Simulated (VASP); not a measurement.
# TePd (P6_3/mmc) in VASP: single point with PBEsol

Aim: the single point of TePd with PBEsol.

Everything below comes from runs of VASP 6.6.1. Logs are shortened: lines on timing, memory, paths and dates and some standing lists are left out, and cuts for length are marked.

**1. The cell of the first run**

It takes space group P6_3/mmc (No. 194, hexagonal). The conventional cell has a = 4.157 Å, b = 4.157 Å, c = 5.618 Å, α = 90.00°, β = 90.00°, γ = 120.00°. Te (site symmetry -6m2) has 6 Pd at 2.78 Å and 6 Te at 3.69 Å within 3.7 Å. Pd (site symmetry -3m) has 6 Te at 2.78 Å and 2 Pd at 2.81 Å within 3.7 Å.

**2. Single point, PBEsol**

INCAR

```
PREC = Accurate
ENCUT = 520
EDIFF = 1E-6
ISMEAR = 0
SIGMA = 0.1
LREAL = F
LASPH = T
NELM = 80
ALGO = Normal
ISIF = 2
LWAVE = F
LCHARG = F
GGA = PS
NBANDS = 24
```

KPOINTS

```
Automatic mesh
0
Gamma
  12 12 8
```

POSCAR

```
TePd
1.0
    4.1569631889      0.0000000000      0.0000000000
   -2.0784815945      3.6000357242      0.0000000000
    0.0000000000      0.0000000000      5.6179538486
Te Pd
2 2
Direct
    0.3333333333      0.6666666667      0.2500000000
    0.6666666667      0.3333333333      0.7500000000
    0.0000000000      0.0000000000      0.0000000000
    0.0000000000      0.0000000000      0.5000000000
```

Potentials or basis: VASP PAW PBE potentials, release 64 (Te, Pd).

Launch:

```
$ cat potpaw_PBE.64/Te/POTCAR potpaw_PBE.64/Pd/POTCAR > POTCAR
$ mpirun -np 1 vasp_std > vasp.out
```

OUTCAR:

```text
PREC = Accurate
   ENCUT = 520
   EDIFF = 1E-6
   ISMEAR = 0
   LREAL = F
   LASPH = T
   NELM = 80
   ISIF = 2
   GGA = PS

 ion  position               nearest neighbor table
   1  0.333  0.667  0.250-   3 2.78   4 2.78   3 2.78   4 2.78   3 2.78   4 2.78
   2  0.667  0.333  0.750-   3 2.78   4 2.78   3 2.78   4 2.78   3 2.78   4 2.78
   3  0.000  0.000  0.000-   1 2.78   2 2.78   2 2.78   1 2.78   2 2.78   1 2.78   4 2.81   4 2.81

   4  0.000  0.000  0.500-   1 2.78   2 2.78   2 2.78   1 2.78   2 2.78   1 2.78   3 2.81   3 2.81

  LATTYP: Found a hexagonal cell.
 ALAT       =     4.1569631889
 C/A-ratio  =     1.3514562418

  Lattice vectors:

 A1 = (   4.1569631889,   0.0000000000,   0.0000000000)
 A2 = (  -2.0784815945,   3.6000357242,   0.0000000000)
 A3 = (   0.0000000000,   0.0000000000,   5.6179538486)

Analysis of symmetry for initial positions (statically):
=====================================================================
 Subroutine PRICEL returns:
 Original cell was already a primitive cell.

 Routine SETGRP: Setting up the symmetry group for a
 hexagonal supercell.

 Subroutine GETGRP returns: Found 24 space group operations
 (whereof 12 operations were pure point group operations)
 out of a pool of 24 trial point group operations.

The static configuration has the point symmetry D_3d.
 The point group associated with its full space group is D_6h.

Analysis of symmetry for dynamics (positions and initial velocities):
=====================================================================
 Subroutine PRICEL returns:
 Original cell was already a primitive cell.

 Routine SETGRP: Setting up the symmetry group for a
 hexagonal supercell.

 Subroutine GETGRP returns: Found 24 space group operations
 (whereof 12 operations were pure point group operations)
 out of a pool of 24 trial point group operations.

The dynamic configuration has the point symmetry D_3d.
 The point group associated with its full space group is D_6h.

 Subroutine INISYM returns: Found 24 space group operations
 (whereof 12 operations are pure point group operations),
 and found     1 'primitive' translations

----------------------------------------------------------------------------------------

                                     Primitive cell

  volume of cell :      84.0739

  direct lattice vectors                    reciprocal lattice vectors
     4.156963189  0.000000000  0.000000000     0.240560225  0.138887511  0.000000000
    -2.078481594  3.600035724  0.000000000     0.000000000  0.277775021  0.000000000
     0.000000000  0.000000000  5.617953849     0.000000000  0.000000000  0.178000750

  length of vectors
     4.156963189  4.156963189  5.617953849     0.277775021  0.277775021  0.178000750

  position of ions in fractional coordinates (direct lattice)
     0.333333333  0.666666667  0.250000000
     0.666666667  0.333333333  0.750000000
     0.000000000  0.000000000  0.000000000
     0.000000000  0.000000000  0.500000000

  ion indices of the primitive-cell ions
   primitive index   ion index
                 1           1
                 2           2
                 3           3
                 4           4

----------------------------------------------------------------------------------------

 KPOINTS: Automatic mesh

Automatic generation of k-mesh.
 Grid dimensions read from file:
 generate k-points for:   12   12    8

 Generating k-lattice:

  Cartesian coordinates                     Fractional coordinates (reciprocal lattice)
     0.020046685  0.011573959  0.000000000     0.083333333  0.000000000  0.000000000
     0.000000000  0.023147918  0.000000000     0.000000000  0.083333333  0.000000000
     0.000000000  0.000000000  0.022250094     0.000000000  0.000000000  0.125000000

  Length of vectors
     0.023147918  0.023147918  0.022250094

  Shift w.r.t. Gamma in fractional coordinates (k-lattice)
     0.000000000  0.000000000  0.000000000

 Subroutine IBZKPT returns following result:
 ===========================================

 Found     95 irreducible k-points:

 Following reciprocal coordinates:
            Coordinates               Weight
  0.000000  0.000000  0.000000      1.000000
  0.083333  0.000000  0.000000      6.000000
  0.166667 -0.000000  0.000000      6.000000
  0.250000  0.000000  0.000000      6.000000
  0.333333 -0.000000  0.000000      6.000000
  0.416667  0.000000  0.000000      6.000000
[... 16 lines left out ...]
  0.250000  0.000000  0.125000     12.000000
  0.333333 -0.000000  0.125000     12.000000
 [... further k-points ...]
   k-points           NKPTS =     95   k-points in BZ     NKDIM =     95   number of bands    NBANDS=     24
   number of dos      NEDOS =    301   number of ions     NIONS =      4
   total plane-waves  NPLWV =  43008
   dimension x,y,z NGX =    32 NGY =   32 NGZ =   42
   dimension x,y,z NGXF=    64 NGYF=   64 NGZF=   84
   ions per type =               2   2
   NGX,Y,Z   is equivalent  to a cutoff of  12.80, 12.80, 12.43 a.u.
   NGXF,Y,Z  is equivalent  to a cutoff of  25.59, 25.59, 24.86 a.u.
 SYSTEM =  unknown system
   PREC   = accura    normal or accurate (medium, high low for compatibility)
   ISTART =      0    job   : 0-new  1-cont  2-samecut
   ICHARG =      2    charge: 1-file 2-atom 10-const
   ISPIN  =      1    spin polarized calculation?
   LNONCOLLINEAR =      F non collinear calculations
   LSORBIT =      F    spin-orbit coupling
   LASPH  =      T    aspherical Exc in radial PAW
   ENCUT  =  520.0 eV  38.22 Ry    6.18 a.u.   7.73  7.73 10.45*2*pi/ulx,y,z
   NELM   =     80;   NELMIN=  2; NELMDL= -5     # of ELM steps
   EDIFF  = 0.1E-05   stopping-criterion for ELM
   LREAL  =      F    real-space projection
   EDIFFG = 0.1E-04   stopping-criterion for IOM
   NSW    =      0    number of steps for IOM
   IBRION =     -1    ionic relax: 0-MD 1-quasi-New 2-CG
   NFREE  =      0    steps in history (QN), initial steepest desc. (CG)
   ISIF   =      2    stress and relaxation
   ISYM   =      2    0-nonsym 1-usesym 2-fastsym
   POTIM  = 0.5000    time-step for ionic-motion
   TEBEG  =    0.0;   TEEND  =   0.0 temperature during run
   PSTRESS=    0.0 pullay stress
   NELECT =      32.0000    total number of electrons
   NUPDOWN=      -1.0000    fix difference up-down
   EMIN   =  10.00;   EMAX   =-10.00  energy-range for DOS
   EFERMI =   0.00;   METHOD = LEGACY
   ISMEAR =     0;   SIGMA  =   0.10  broadening in eV -4-tet -1-fermi 0-gaus
   EFERMI_NEDOS =   21; number of points for ismear=-14 and -15
   IALGO  =     38    algorithm
   IMIX   =      4    mixing-type and parameters
     AMIX     =   0.40;   BMIX     =  1.00
     AMIX_MAG =   1.60;   BMIX_MAG =  1.00
  volume/ion in A,a.u.               =      21.02       141.84
  Fermi-wavevector in a.u.,A,eV,Ry     =   1.186418  2.242005 19.151397  1.407588
  Thomas-Fermi vector in A             =   2.322591
   LORBIT       =      0    0 simple, 1 ext, 2 COOP (PROOUT), +10 PAW based schemes
   GGA     = PS    functional components
   LHFCALC =     F    Hartree Fock is set to
   AEXX    =    0.0000 exact exchange contribution
   IVDW    =     0    specifies the selected vdW correction
   LEPSILON=     F    determine dielectric tensor
   LRPA    =     F    only Hartree local field effects (RPA)
 non-spin polarized calculation
 Gauss-broadening in eV      SIGMA  =   0.10
  energy-cutoff  :      520.00
  volume of cell :       84.07
 maximum number of plane-waves:      2295
 NGX is ok and might be reduce to    32
   NGX = 15   NGY = 15   NGZ = 21

 number of electron      31.9999994 magnetization

 Free energy of the ion-electron system (eV)
  ---------------------------------------------------
  ext. energy  EPLUGINS =         0.00000000
  ---------------------------------------------------
  free energy    TOTEN  =       -20.51556568 eV

  energy without entropy =      -20.50252896  energy(sigma->0) =      -20.50904732

 E-fermi :   9.1773     XC(G=0): -11.3174

 val. band max:        9.1676079892   @ k =   0.3333   0.3333   0.1250
 cond. band min:       9.1883241610   @ k =   0.0833   0.0833   0.5000
 fundamental gap:      0.0207161718
 Fermi energy:         9.1772536941

 k-point     1 :       0.0000    0.0000    0.0000
  band No.  band energies     occupation
      1      -4.3846      2.00000
      2      -1.9222      2.00000
      3       2.5965      2.00000
      4       3.6538      2.00000
      5       3.6538      2.00000
      6       4.5983      2.00000
[... 16 lines left out ...]
     23      17.2076      0.00000
     24      17.2076      0.00000

 k-point     2 :       0.0833    0.0000    0.0000
  band No.  band energies     occupation
      1      -4.3207      2.00000
      2      -1.9480      2.00000
      3       2.6839      2.00000
      4       3.6782      2.00000
      5       3.7192      2.00000
      6       4.5772      2.00000
[... 16 lines left out ...]
     23      16.3677      0.00000
     24      16.7042      0.00000

 k-point     3 :       0.1667   -0.0000    0.0000
  band No.  band energies     occupation
      1      -4.1343      2.00000
      2      -2.0210      2.00000
      3       2.9405      2.00000
      4       3.7429      2.00000
      5       3.9000      2.00000
      6       4.4590      2.00000
[... 16 lines left out ...]
     23      15.3853      0.00000
     24      15.8972      0.00000

 k-point     4 :       0.2500    0.0000    0.0000
  band No.  band energies     occupation
      1      -3.8432      2.00000
      2      -2.1323      2.00000
      3       3.3447      2.00000
      4       3.8211      2.00000
      5       3.9036      2.00000
      6       4.2670      2.00000
[... 16 lines left out ...]
     23      15.3961      0.00000
     24      16.4264      0.00000

 k-point     5 :       0.3333   -0.0000    0.0000
  band No.  band energies     occupation
      1      -3.4815      2.00000
      2      -2.2774      2.00000
      3       3.2400      2.00000
      4       3.8349      2.00000
      5       3.8764      2.00000
      6       4.5485      2.00000
[... 451 lines left out ...]
 k-point    22 :       0.1667   -0.0000    0.1250
  band No.  band energies     occupation
      1      -4.0766      2.00000
      2      -2.1442      2.00000
      3       3.0077      2.00000
      4       3.7951      2.00000
      5       4.0657      2.00000
      6       4.5249      2.00000
[... 16 lines left out ...]
     23      15.3315      0.00000
     24      16.0142      0.00000

 k-point    23 :       0.2500    0.0000    0.1250
  band No.  band energies     occupation
      1      -3.7916      2.00000
      2      -2.2172      2.00000
      3       3.2387      2.00000
      4       3.8694      2.00000
      5       3.9839      2.00000
      6       4.4659      2.00000
[... 16 lines left out ...]
     23      15.9105      0.00000
     24      16.5058      0.00000

 k-point    24 :       0.3333   -0.0000    0.1250
  band No.  band energies     occupation
      1      -3.4394      2.00000
      2      -2.3256      2.00000
      3       3.1886      2.00000
      4       3.6786      2.00000
      5       3.9211      2.00000
      6       4.7334      2.00000
[... 16 lines left out ...]
     23      16.3064      0.00000
     24      17.6012      0.00000

 [... further k-points ...]
[... 5 lines left out ...]
  --------------------------------------------------------------------------------------
  -------------------------------------------------------------------------------------
  Total       -0.0122406     -0.0122406     -0.0219750      0.0000000      0.0000000      0.0000000
  in kB       -0.2332673     -0.2332673     -0.4187722      0.0000000      0.0000000      0.0000000
  external PRESSURE =      -0.2951023 kB  Pullay stress =       0.0000000 kB

 VOLUME and BASIS-vectors are now :
 -----------------------------------------------------------------------------
  energy-cutoff  :      520.00
  volume of cell :       84.07
      direct lattice vectors                 reciprocal lattice vectors
     4.156963189  0.000000000  0.000000000     0.240560225  0.138887511  0.000000000
    -2.078481594  3.600035724  0.000000000     0.000000000  0.277775021  0.000000000
     0.000000000  0.000000000  5.617953849     0.000000000  0.000000000  0.178000750

 POSITION                                       TOTAL-FORCE (eV/Angst)
 -----------------------------------------------------------------------------------
     -0.00000      2.40002      1.40449        -0.000000      0.000000      0.000000
      2.07848      1.20001      4.21347         0.000000     -0.000000      0.000000
      0.00000      0.00000      0.00000        -0.000000      0.000000      0.000000
      0.00000      0.00000      2.80898        -0.000000      0.000000      0.000000
 -----------------------------------------------------------------------------------
    total drift:                                0.000000     -0.000000      0.000000

  FREE ENERGIE OF THE ION-ELECTRON SYSTEM (eV)
  ---------------------------------------------------
  free  energy   TOTEN  =       -20.5155656802 eV

  energy  without entropy=      -20.5025289640  energy(sigma->0) =      -20.50904732
```

It took 1.9 min on 1 thread of Intel Xeon Platinum 8488C (Sapphire Rapids), shared host; peak memory 0.32 GiB.

What came out:

| Item | Value |
| --- | --- |
| Free energy | -20.5156 eV |
| Pressure | 0.0 GPa |
| Band gap on the k mesh | zero (bands 16 and 17 overlap by 1.34 eV) |

Caveat: the PAW data sets were made with another functional, which shifts forces and pressure a little; spin-orbit coupling is left out, which moves the levels of the heavy elements.

The gap in the log of VASP goes by the Fermi energy; the results here count the filled bands.